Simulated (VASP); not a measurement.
# TbCo5: molecular dynamics

Wanted: temperature, pressure and structure of TbCo5 along a short trajectory. The start is a cell from a database of measured crystal structures.

Program: VASP 6.6.1. Level of theory: PBEsol, spin-polarised from a ferromagnetic start, 4f electrons in the core; plane waves and PAW (Tb_3, Co). Results are calculated unless marked as measured.

Most raw output is cut from this account.

## Step 1: The starting structure

Symmetry: P6/mmm, No. 191, hexagonal system. Conventional cell: a = 4.947 Å, b = 4.947 Å, c = 3.982 Å, α = 90.00°, β = 90.00°, γ = 120.00°. Tb has 18 Co at 2.86 to 3.18 Å nearest. Nearest to Co lie 8 Co at 2.45 to 2.47 Å and 4 Tb at 3.18 Å. Co has 9 Co at 2.45 to 2.86 Å and 3 Tb at 2.86 Å nearest. Farther neighbours are not listed.

Structure file:

```cif
data_structure
_symmetry_space_group_name_H-M 'P 1'
_symmetry_Int_Tables_number 1
_cell_length_a 4.9470
_cell_length_b 4.9470
_cell_length_c 3.9820
_cell_angle_alpha 90.000
_cell_angle_beta 90.000
_cell_angle_gamma 120.000
_cell_volume 84.39
loop_
_atom_site_label
_atom_site_type_symbol
_atom_site_fract_x
_atom_site_fract_y
_atom_site_fract_z
_atom_site_occupancy
Tb1 Tb 0.00000 0.00000 0.00000 1
Co2 Co 0.00000 0.50000 0.50000 1
Co3 Co 0.50000 0.50000 0.50000 1
Co4 Co 0.50000 0.00000 0.50000 1
Co5 Co 0.66667 0.33333 0.00000 1
Co6 Co 0.33333 0.66667 0.00000 1
```

## Step 2: Relax the host

First cell and atoms are relaxed at a raised cutoff, so that later runs start from this functional's own cell.

The input, INCAR:

```
SYSTEM = TbCo5
PREC = Accurate
ENCUT = 350
EDIFF = 1E-06
NELM = 120
ISMEAR = 1
SIGMA = 0.15
LREAL = .FALSE.
ALGO = Normal
GGA = PS
NBANDS = 42
ISPIN = 2
MAGMOM = 0 2 2 2 2 2
LASPH = .TRUE.
LMAXMIX = 6
LORBIT = 11
LWAVE = .FALSE.
LCHARG = .FALSE.
KPAR = 4
IBRION = 2
NSW = 40
ISIF = 3
EDIFFG = -0.02
POTIM = 0.4
```

The input, POSCAR:

```
TbCo5
1.0
    4.9470000000      0.0000000000      0.0000000000
   -2.4735000000      4.2842276725      0.0000000000
    0.0000000000      0.0000000000      3.9820000000
Tb Co
1 5
Direct
    0.0000000000      0.0000000000      0.0000000000
    0.0000000000      0.5000000000      0.5000000000
    0.5000000000      0.5000000000      0.5000000000
    0.5000000000      0.0000000000      0.5000000000
    0.6666666667      0.3333333333      0.0000000000
    0.3333333333      0.6666666667      0.0000000000
```

The input, KPOINTS:

```
Automatic mesh
0
Gamma
6 6 6
0 0 0
```

The projector-augmented-wave data sets are Tb_3 and Co (PBE family, release 64).

Started as:

```sh
$ mpirun -np 4 vasp_std
```

It took 3.3 min on 4 MPI ranks of AMD EPYC 7R43, shared host; peak memory 0.78 GiB.

The data set Tb_3 holds the 4f electrons frozen in the core, so no f bands or f moments appear. The magnetic state follows from one typed start and may not be the lowest. The k-mesh is coarse for a metal. The PAW data sets were made with PBE, which is usual practice but a small mismatch for other functionals. The run keeps the 24 symmetry operations of its start, so it cannot find a distortion of lower symmetry.

Step by step:

```
step  energy less that of the first step (eV)  largest force (eV/Å)  pressure (GPa)  volume (Å³)
   1                                   0.0000                0.0000          -10.44        84.39
   2                                  -0.1396                0.0000            7.09        75.75
   3                                  -0.2022                0.0000            0.01        78.64
   4                                  -0.2021                0.0000           -0.24        78.76
   5                                  -0.2023                0.0000           -0.21        78.74
   6                                  -0.2023                0.0000           -0.17        78.72
```

```
conventional cell, symmetrised  before  after  change
                         a (Å)   4.947  4.834  -2.3 %
                         b (Å)   4.947  4.834  -2.3 %
                         c (Å)   3.982  3.889  -2.3 %
              volume (Å³/atom)   14.07  13.12  -6.7 %
```

Final coordinates:

```cif
data_structure
_symmetry_space_group_name_H-M 'P 1'
_symmetry_Int_Tables_number 1
_cell_length_a 4.8343
_cell_length_b 4.8343
_cell_length_c 3.8894
_cell_angle_alpha 90.000
_cell_angle_beta 90.000
_cell_angle_gamma 120.000
_cell_volume 78.72
loop_
_atom_site_label
_atom_site_type_symbol
_atom_site_fract_x
_atom_site_fract_y
_atom_site_fract_z
_atom_site_occupancy
Tb1 Tb 0.00000 0.00000 0.00000 1
Co2 Co 0.00000 0.50000 0.50000 1
Co3 Co 0.50000 0.50000 0.50000 1
Co4 Co 0.50000 0.00000 0.50000 1
Co5 Co 0.66667 0.33333 0.00000 1
Co6 Co 0.33333 0.66667 0.00000 1
```

Numbers from this step:

```yaml
electronic_cycles: 69
electrons: 54
free_energy_toten: -44.27 eV
energy_at_zero_smearing: -44.27 eV
fermi_energy: 8.269 eV
moment_of_the_cell_from_the_last_line_of_the_log: 6.942 μB
metallic: yes
```

Spin moment in the PAW sphere by atom:

```
atom  spin moment in the PAW sphere (μB)
 Tb1                               -0.33
 Co2                                1.48
 Co3                                1.48
 Co4                                1.48
 Co5                                1.46
 Co6                                1.46
```

The run ended after 6 ionic steps, 0.202 eV below its first step, once forces and stress met EDIFFG = -0.02.

## Step 3: Relax the host again, on a new basis

The volume changed by more than 5 %, so the plane waves of the start no longer fit; a second relaxation removes that error.

Edit INCAR of step 2 so:

```diff
@@ -20,3 +20,3 @@
 IBRION = 2
-NSW = 40
+NSW = 30
 ISIF = 3
```

Edit POSCAR of step 2 so:

```diff
@@ -2,5 +2,5 @@
 1.0
-    4.9470000000      0.0000000000      0.0000000000
-   -2.4735000000      4.2842276725      0.0000000000
-    0.0000000000      0.0000000000      3.9820000000
+    4.8343381331      0.0000000000      0.0000000000
+   -2.4171690665      4.1866596337      0.0000000000
+    0.0000000000      0.0000000000      3.8893602421
 Tb Co
```

KPOINTS is that of step 2.

Started as:

```sh
$ mpirun -np 4 vasp_std
```

It took 59 s on 4 MPI ranks; peak memory 0.74 GiB; 3.8 min of CPU time.

Little changed from the start: no atom moved by 0.005 Å and no cell edge by 0.1 %.

This step gave:

```
electronic cycles                                 : 21
free energy (TOTEN)                               : -44.26 eV
energy at zero smearing                           : -44.26 eV
Fermi energy                                      : 8.270 eV
moment of the cell, from the last line of the log : 6.943 μB
```

The start already met the threshold, so nothing moved.

## Step 4: Molecular dynamics

System of this step: TbCo5. It takes space group P6/mmm (No. 191, hexagonal). Conventional cell: a = 4.834 Å, b = 4.834 Å, c = 3.889 Å, α = 90.00°, β = 90.00°, γ = 120.00°. Nearest to Tb lie 18 Co at 2.79 to 3.10 Å. Co has 8 Co at 2.39 to 2.42 Å and 4 Tb at 3.10 Å nearest. Nearest to Co lie 8 Co at 2.39 to 2.42 Å and 4 Tb at 3.10 Å. Nearest to Co lie 9 Co at 2.39 to 2.79 Å and 3 Tb at 2.79 Å. Farther neighbours are not listed.

Few k-points, a looser threshold and, at fixed cell, a modest cutoff make many steps affordable, at some cost in the accuracy of forces and more in that of pressure. The electronic smearing is set to the highest ionic temperature of the stage, and to no less than 300 K.

The input, INCAR:

```
SYSTEM = TbCo5
PREC = Normal
ENCUT = 230
EDIFF = 1E-04
NELM = 120
ISMEAR = -1
SIGMA = 0.0259
LREAL = Auto
ALGO = Fast
GGA = PS
NBANDS = 169
ISPIN = 2
MAGMOM = 0 0 0 0 2 2 2 2 2 2 2 2 2 2 2 2 2 2 2 2 2 2 2 2
LASPH = .TRUE.
LMAXMIX = 6
LWAVE = .FALSE.
LCHARG = .FALSE.
NCORE = 4
IBRION = 0
NSW = 150
POTIM = 2
TEBEG = 100
TEEND = 100
ISYM = 0
ISIF = 2
NELMIN = 4
MAXMIX = 40
NBLOCK = 1
RANDOM_SEED = 813287 0 0
NWRITE = 1
MDALGO = 4
NHC_NCHAINS = 3
NHC_PERIOD = 40
```

The input, POSCAR:

```
TbCo5
1.0
   -7.2515071996      4.1866596337      3.8893602421
    7.2515071996     -4.1866596337      3.8893602421
    2.4171690666      4.1866596337     -3.8893602421
Tb Co
4 20
Direct
    0.0000000000      0.0000000000      0.0000000000
    0.5000000000      0.5000000000      0.0000000000
    0.5000000000      0.0000000000      0.5000000000
    0.0000000000      0.5000000000      0.5000000000
    0.5000000000      0.2500000000      0.2500000000
    0.0000000000      0.7500000000      0.2500000000
    0.0000000000      0.2500000000      0.7500000000
    0.5000000000      0.7500000000      0.7500000000
    0.5000000000      0.5000000000      0.5000000000
    0.0000000000      0.0000000000      0.5000000000
    0.0000000000      0.5000000000      0.0000000000
    0.5000000000      0.0000000000      0.0000000000
    0.2500000000      0.5000000000      0.2500000000
    0.7500000000      0.0000000000      0.2500000000
    0.7500000000      0.5000000000      0.7500000000
    0.2500000000      0.0000000000      0.7500000000
    0.1666666666      0.3333333334      0.5000000000
    0.6666666666      0.8333333333      0.5000000000
    0.6666666666      0.3333333334      0.0000000000
    0.1666666667      0.8333333333      0.0000000000
    0.3333333334      0.1666666667      0.5000000000
    0.8333333333      0.6666666667      0.5000000000
    0.8333333333      0.1666666666      0.0000000000
    0.3333333334      0.6666666667      0.0000000000
```

The input, KPOINTS:

```
Automatic mesh
0
Gamma
2 2 2
0 0 0
```

Started as:

```sh
$ mpirun -np 4 vasp_std
```

Run time: 2.1 h. Hardware: 4 MPI ranks; peak memory 0.8 GiB; 8.4 h of CPU time.

The trajectory, sampled:

```
time (fs)  T (K)  potential (meV/atom)
      2.0    100                   0.0
     22.0     74                   3.3
     42.0     43                   7.4
     62.0     54                   6.6
     82.0     71                   5.8
    102.0     72                   6.8
    122.0     76                   7.1
    142.0     84                   6.9
    160.0    102                   5.4
    180.0    118                   4.2
    200.0    102                   6.6
    220.0     81                   9.5
    240.0    101                   7.6
    260.0    116                   6.4
    280.0    105                   8.3
    300.0     97                   9.6
```

Mean square displacement at the end: Tb 0.016 Å², Co 0.019 Å².

Positions (Å) and forces (eV/Å) at 300.0 fs:

```xyz
24
Lattice="-7.252 4.187 3.889 7.252 -4.187 3.889 2.417 4.187 -3.889" Properties=species:S:1:pos:R:3:forces:R:3 pbc="T T T"
Tb    0.141   -0.028    0.098   -0.754    0.286   -0.310
Tb    2.347    4.175   -0.016   -0.300   -0.207    0.002
Tb    4.735   -0.007    3.924   -0.217    0.439   -0.154
Tb    4.939    0.022    0.083    0.073   -0.242   -0.376
Co   -1.212    2.086    1.970   -0.122    0.066    0.181
Co   -1.152    2.073    5.670   -0.319    0.108    0.624
Co   -3.638    6.288    1.819   -0.005   -0.140    0.459
Co    3.587    2.110    1.986    0.043   -0.128    0.219
Co    1.216    2.116    1.863    0.007    0.000   -0.176
Co    1.177    2.088   -1.803    0.127    0.041   -0.526
Co    6.015    2.106   -1.909    0.044   -0.129   -0.117
Co    3.657   -2.068    5.770   -0.118   -0.093   -0.054
Co    2.444   -0.056    1.890   -0.084    0.392    0.493
Co    2.343    0.030    5.812    0.198    0.055   -0.128
Co   -0.073    4.218    1.927    0.321   -0.199    0.191
Co    7.187    0.022    1.914    0.322   -0.147   -0.008
Co    2.585    1.379    0.003    0.114   -0.152   -0.267
Co    2.218    1.377    3.858    0.167   -0.099    0.136
Co   -0.103    5.549   -0.020   -0.102   -0.028    0.040
Co    4.991   -2.726    3.812    0.180   -0.306    0.094
Co   -0.212    2.811    0.021    0.278    0.074   -0.509
Co    0.187    2.727    3.837   -0.082    0.314    0.292
Co   -4.685    2.868    3.788    0.175   -0.207    0.383
Co    4.689    2.749    0.039    0.051    0.305   -0.486
```

Numbers from this step:

| Item | Value |
| --- | --- |
| electronic cycles | 635 |
| electrons | 216 |
| moment of the cell, from the last line of the log | 27.50 μB |
| mean temperature over the second half | 103.0 K |
| mean potential energy over the second half | -7.289 eV/atom |

Second half of the stage. The pair distribution g(r) by r; read off at these points:

```
r (Å)  Co-Co  Co-Tb  Tb-Tb
 0.04      0      0      0
 0.21      0      0      0
 0.47      0      0      0
 0.64      0      0      0
 0.90      0      0      0
 1.07      0      0      0
 1.24      0      0      0
 1.50      0      0      0
 1.67      0      0      0
 1.84      0      0      0
 2.10      0      0      0
 2.27  0.835      0      0
 2.44   8.77      0      0
 2.53   1.20      0      0
 2.70  0.601   2.73      0
 2.87  0.065   3.91      0
 3.13  0.157   7.23      0
 3.30      0  0.627      0
 3.47      0      0      0
 3.73  0.136      0      0
 3.90  0.824      0    5.5
 4.16   3.79      0      0
 4.33    1.1      0      0
 4.50  0.891  0.907      0
 4.59   2.01   4.49      0
 4.76   1.40   2.13   5.40
 4.84   2.58   2.40   5.99
 4.93  0.694   1.28   4.95
 5.10  0.105      0      0
 5.36  0.981  0.322      0
 5.44   1.83  0.639      0
 5.53  0.886  0.538      0
 5.79  0.672  0.385      0
 5.96    0.8  0.054  0.081
```

From every step, with the plain mean of all displacements taken off; figures from the saved frames alone differ a little. Table of mean square displacement by time:

```
time (fs)  Tb (Å²)  Co (Å²)
       10   2.0e-4   4.0e-4
       20   8.0e-4   0.0013
       30   0.0017   0.0026
       40   0.0028   0.0038
       50    0.004   0.0048
       60   0.0051   0.0055
       70   0.0062   0.0062
       80    0.007   0.0069
       90   0.0076   0.0077
      100   0.0079   0.0084
      110   0.0079    0.009
      120   0.0078   0.0093
      130   0.0077   0.0094
      140   0.0077   0.0093
      150   0.0078    0.009
      160    0.008   0.0086
      170   0.0083   0.0084
      180   0.0087   0.0087
      190    0.009   0.0095
      200   0.0093   0.0106
      210   0.0096   0.0119
      220     0.01    0.013
      230   0.0105   0.0137
      240   0.0113   0.0141
      250   0.0123   0.0144
      260   0.0136   0.0149
      270    0.015   0.0156
      280   0.0162   0.0165
      290   0.0173   0.0175
```

## Step 5: Summary of results

```yaml
stage_1_nhc_100_to_100_k: mean temperature over the second half 103 K
```

In words: Over the second half of the last stage the temperature averages 103 K, against a target of 100 K at its end. The stage lasts 298 fs, and over its second half the mean square displacements average 0.011 Å² for Tb and 0.013 Å² for Co. The run is short and the cell small, so averages carry sampling noise and a crystal can overheat past its melting point. Pair distances beyond half the cell's width count periodic images.

[Lines on the potential files, build, host, timing and source positions are cut from VASP's logs without a mark.]

[Logs are printed without paths, hosts, clocks, repeated set-up lines and the standing remarks that a program may print on its own settings, such as how far it seeks lower states.]

[Hosts, paths, dates, database ids (printed as entryN), source tags and the programs' standing remarks are cut or masked in the printed files.]

[Runs that stopped without an error message from VASP are left out.]
